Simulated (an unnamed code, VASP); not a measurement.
# WO3 in two plane-wave programs, part 2 of 2

Aim: how closely do two programs agree when they are given the same cell, functional and k mesh? The cell is taken from a series of runs on this material, whose earlier steps may have relaxed, scaled, displaced or heated it; both programs get it as it stands.

VASP 6.6.1 and the unnamed code.

So far: The starting structure; the unnamed code: relaxation of cell and atoms, PBEsol, pair 1; VASP: relaxation of cell and atoms, PBEsol, pair 1; Side by side.

### Step 5. The unnamed code: relaxation of cell and atoms, PBEsol, pair 2

Level of this step: the unnamed code beside VASP: Kohn-Sham DFT, plane waves, PBEsol (unnamed code).

The relaxed volume is the usual yardstick between codes: in a stiff, nearly cubic crystal its relative difference is about their pressure difference at one cell divided by the bulk modulus.

The cell is taken from a series of runs on this material, whose earlier steps may have relaxed, scaled, displaced or heated it; both programs get it as it stands.

input.yaml

```yaml
crystal:
  lattice:
    - [3.806205, 0.0, 0.0]
    - [0.0, 3.806205, 0.0]
    - [0.0, 0.0, 3.806205]
  atoms:
    - { symbol: W, position: [0.0, 0.0, 0.0] }
    - { symbol: O, position: [0.0, 0.0, 0.5] }
    - { symbol: O, position: [0.0, 0.5, 0.0] }
    - { symbol: O, position: [0.5, 0.0, 0.0] }
kpoints:
  mp_grid: { grid: [10, 10, 10] }
hamiltonian:
  xc: pbesol
scf:
  occupations: { method: gaussian, width: 0.02 }
output:
  forces: true
  stress: true
  eigenvalues: true
relax:
  adjacent_minimum: "off"
  f_tol: 0.005
  max_steps: 80
  cell: { stress_tol: 0.05 }
```

Started as:

```bash
$ dft run input.yaml --threads 2 --pin off --max-ram 5120MiB --backend cpu --events-out ev --progress --plain --runs-dir out
```

Numbers of over 12 decimals in the logs are rounded to 6 here.

Output:

```text
[...]
Crystal: 4 atoms, lattice volume = 55.141 Å³
Basis set: ecut = 420 eV, 1045 PW (Γ), exchange–correlation on 54×54×54 points (8 copies of the dense FFT grid, shifted against one another)
Bands: 20, of which v1, the nominal top of the filled ones, is band 16 counted from 1 (15 counted from 0)
Symmetry: 48 space group operations
[...]
k-points: 56 of 1000
[...]
k-point 55: bands = [... 12 lower, 0.5745, 6.0354, 6.0354, 6.0354, 11.5792, 11.5792, 11.5792, 15.1382]
--- Relaxed structure (3 steps of the walk, 3 accepted, 1 SCFs on fresh bases) ---
[...]
cell:  # Å, volume = 54.8531 Å³
    - [3.799563, 0, 0]
    - [0, 3.799563, 0]
    - [0, 0, 3.799563]
  atoms:
    - { symbol: W, position: [0, 0, 0] }
    - { symbol: O, position: [0, 0, 0.5] }
    - { symbol: O, position: [0, 0.5, 0] }
    - { symbol: O, position: [0.5, 0, 0] }
[key lines of the parts left out:]
SCF converged after 6 iterations
Free energy (F): -11940.122780 eV
Fermi energy:    6.326303 eV
P = ⅓ Tr σ = -0.0411 GPa (-0.411 kbar)
```

It took 8.7 s on 2 threads of Arm Neoverse V1, shared host.

### Step 6. VASP: relaxation of cell and atoms, PBEsol, pair 2

The same cell, functional, mesh and smearing now go to VASP, with its own data sets.

INCAR

```
SYSTEM = WO3
PREC = Accurate
ENCUT = 600
EDIFF = 1E-07
NELM = 120
ISMEAR = 0
SIGMA = 0.02
LREAL = .FALSE.
ALGO = Normal
GGA = PS
NBANDS = 18
LASPH = .TRUE.
LORBIT = 11
LWAVE = .FALSE.
LCHARG = .FALSE.
ISIF = 3
IBRION = 2
NSW = 80
EDIFFG = -0.005
GGA_COMPAT = .FALSE.
NELMIN = 4
EFERMI = MIDGAP
KPAR = 2
```

POSCAR

```
WO3
1.0
    3.8062050000      0.0000000000      0.0000000000
    0.0000000000      3.8062050000      0.0000000000
    0.0000000000      0.0000000000      3.8062050000
W O
1 3
Direct
    0.0000000000      0.0000000000      0.0000000000
    0.0000000000      0.0000000000      0.4999998686
    0.0000000000      0.4999998686      0.0000000000
    0.4999998686      0.0000000000      0.0000000000
```

KPOINTS

```
Automatic mesh
0
Gamma
10 10 10
0 0 0
```

Potentials, in the order of the species: W and O (PBE family, release 64).

Started as:

```bash
$ mpirun -np 2 vasp_std
```

Output:

```text
[banner, memory and clock lines left out]
running    2 mpi-ranks, on    1 nodes
[...]
[... a notice as in an earlier step ...]

 LDA part: xc-table for (Slater+PW92), standard interpolation
 POSCAR, INCAR and KPOINTS ok, starting setup
[...]
entering main loop
       N       E                     dE             d eps       ncg     rms          rms(c)
DAV:   1     0.149436621882E+03    0.14944E+03   -0.13753E+04  2024   0.137E+03
DAV:   2    -0.371765641769E+02   -0.18661E+03   -0.18143E+03  2696   0.333E+02
DAV:   3    -0.467313309777E+02   -0.95548E+01   -0.95123E+01  2342   0.747E+01
DAV:   4    -0.468195363032E+02   -0.88205E-01   -0.87997E-01  2528   0.784E+00
[...]
DAV:  14    -0.378750457663E+02   -0.13217E-04   -0.13881E-05  2072   0.235E-02    0.202E-02
DAV:  15    -0.378750461356E+02   -0.36933E-06   -0.29317E-07  2440   0.459E-03    0.537E-03
DAV:  16    -0.378750461526E+02   -0.16944E-07   -0.12704E-07  1342   0.321E-03
   1 F= -.37875046E+02 E0= -.37875046E+02  d E =-.378750E+02
[...]
DAV:   6    -0.378747507393E+02    0.73373E-06   -0.32762E-06  2176   0.137E-02    0.145E-03
DAV:   7    -0.378747507923E+02   -0.52967E-07   -0.83901E-08  1288   0.301E-03
   2 F= -.37874751E+02 E0= -.37874751E+02  d E =0.295360E-03
 trial-energy change:    0.000295  1 .order    0.000285   -0.000515    0.001085
 step:   0.3135(harm=  0.3218)  dis= 0.00000  next Energy=   -37.875127 (dE=-0.804E-04)
[...]
N       E                     dE             d eps       ncg     rms          rms(c)
DAV:   1    -0.378762109525E+02   -0.14602E-02   -0.26035E-02  2120   0.140E+00    0.301E-01
DAV:   2    -0.378753592157E+02    0.85174E-03   -0.53200E-03  2144   0.564E-01    0.366E-01
DAV:   3    -0.378751702822E+02    0.18893E-03   -0.39084E-04  2738   0.163E-01    0.163E-01
DAV:   4    -0.378751248672E+02    0.45415E-04   -0.12410E-04  2246   0.780E-02    0.191E-02
DAV:   5    -0.378751261770E+02   -0.13098E-05   -0.59338E-06  2442   0.184E-02    0.776E-03
DAV:   6    -0.378751261912E+02   -0.14216E-07   -0.16172E-06  2162   0.979E-03    0.123E-03
DAV:   7    -0.378751261131E+02    0.78175E-07   -0.40909E-08  1274   0.216E-03
   3 F= -.37875126E+02 E0= -.37875126E+02  d E =-.799605E-04
[...]
reached required accuracy - stopping structural energy minimisation
```

OUTCAR, selected parts (step 6):

```text
  Total        0.0018598      0.0018598      0.0018598      0.0000000     -0.0000000      0.0000000
  in kB        0.0539653      0.0539653      0.0539653      0.0000000     -0.0000000      0.0000000
  external PRESSURE =       0.0539653 kB  Pullay stress =       0.0000000 kB

 POSITION                                       TOTAL-FORCE (eV/Angst)
 -----------------------------------------------------------------------------------
      0.00000      0.00000      0.00000        -0.000000     -0.000000      0.000000
      0.00000      0.00000      1.90396         0.000000      0.000000      0.000000
      0.00000      1.90396      0.00000         0.000000     -0.000000      0.000000
      1.90396      0.00000     -0.00000        -0.000000     -0.000000      0.000000
 -----------------------------------------------------------------------------------
    total drift:                                0.000503      0.000503      0.000503

  FREE ENERGIE OF THE ION-ELECTRON SYSTEM (eV)
  ---------------------------------------------------
  free  energy   TOTEN  =       -37.8751261131 eV

  energy  without entropy=      -37.8751261131  energy(sigma->0) =      -37.87512611

[... 2 parts as in an earlier step ...]

[... 2 further parts left out ...]
[key lines of the parts left out:]
E-fermi :   0.6902
```

### Step 7. Differences

What differs besides the data sets and the points named for the pairs above, as far as they apply: the data sets hold 32 valence electrons in the unnamed code (on its default PAW (the set named soft_2) files) and 24 in VASP. Total energies have different zeros and are not compared.

Both answers:

```tsv
quantity	unnamed code	VASP	difference
volume (Å³)	54.85	55.22	-0.66 %
edge a after relaxation, in the typed setting (Å)	3.800	3.808	-0.22 %
```

### Step 8. Outcome

| Property | Result |
| --- | --- |
| difference in volume (relaxation of cell and atoms, PBEsol, pair 1) | -0.68 % |
| difference in volume (relaxation of cell and atoms, PBEsol, pair 2) | -0.66 % |

The difference in volume is -0.68 % (relaxation of cell and atoms, PBEsol, pair 1), within the 1.2 % picked in this series as the mark of a large difference, as far as the stopping tolerances let one tell. The data sets hold unlike numbers of valence electrons (32 in the unnamed code and 24 in VASP), so part of the differences may come from the potentials. Such differences can come from data sets, numerical settings and the points named under the comparisons, not from the functional's error against experiment.

[Lines on the potential files, build, host, timing and source positions are cut from VASP's logs without a mark.]

[Logs are printed without paths, hosts, clocks, repeated set-up lines and the standing remarks that a program may print on its own settings, such as how far it seeks lower states.]

[Hosts, paths, dates, database ids (printed as entryN), source tags and the programs' standing remarks are cut or masked in the printed files.]

[VASP runs that did not converge can be left out without a line of their own.]
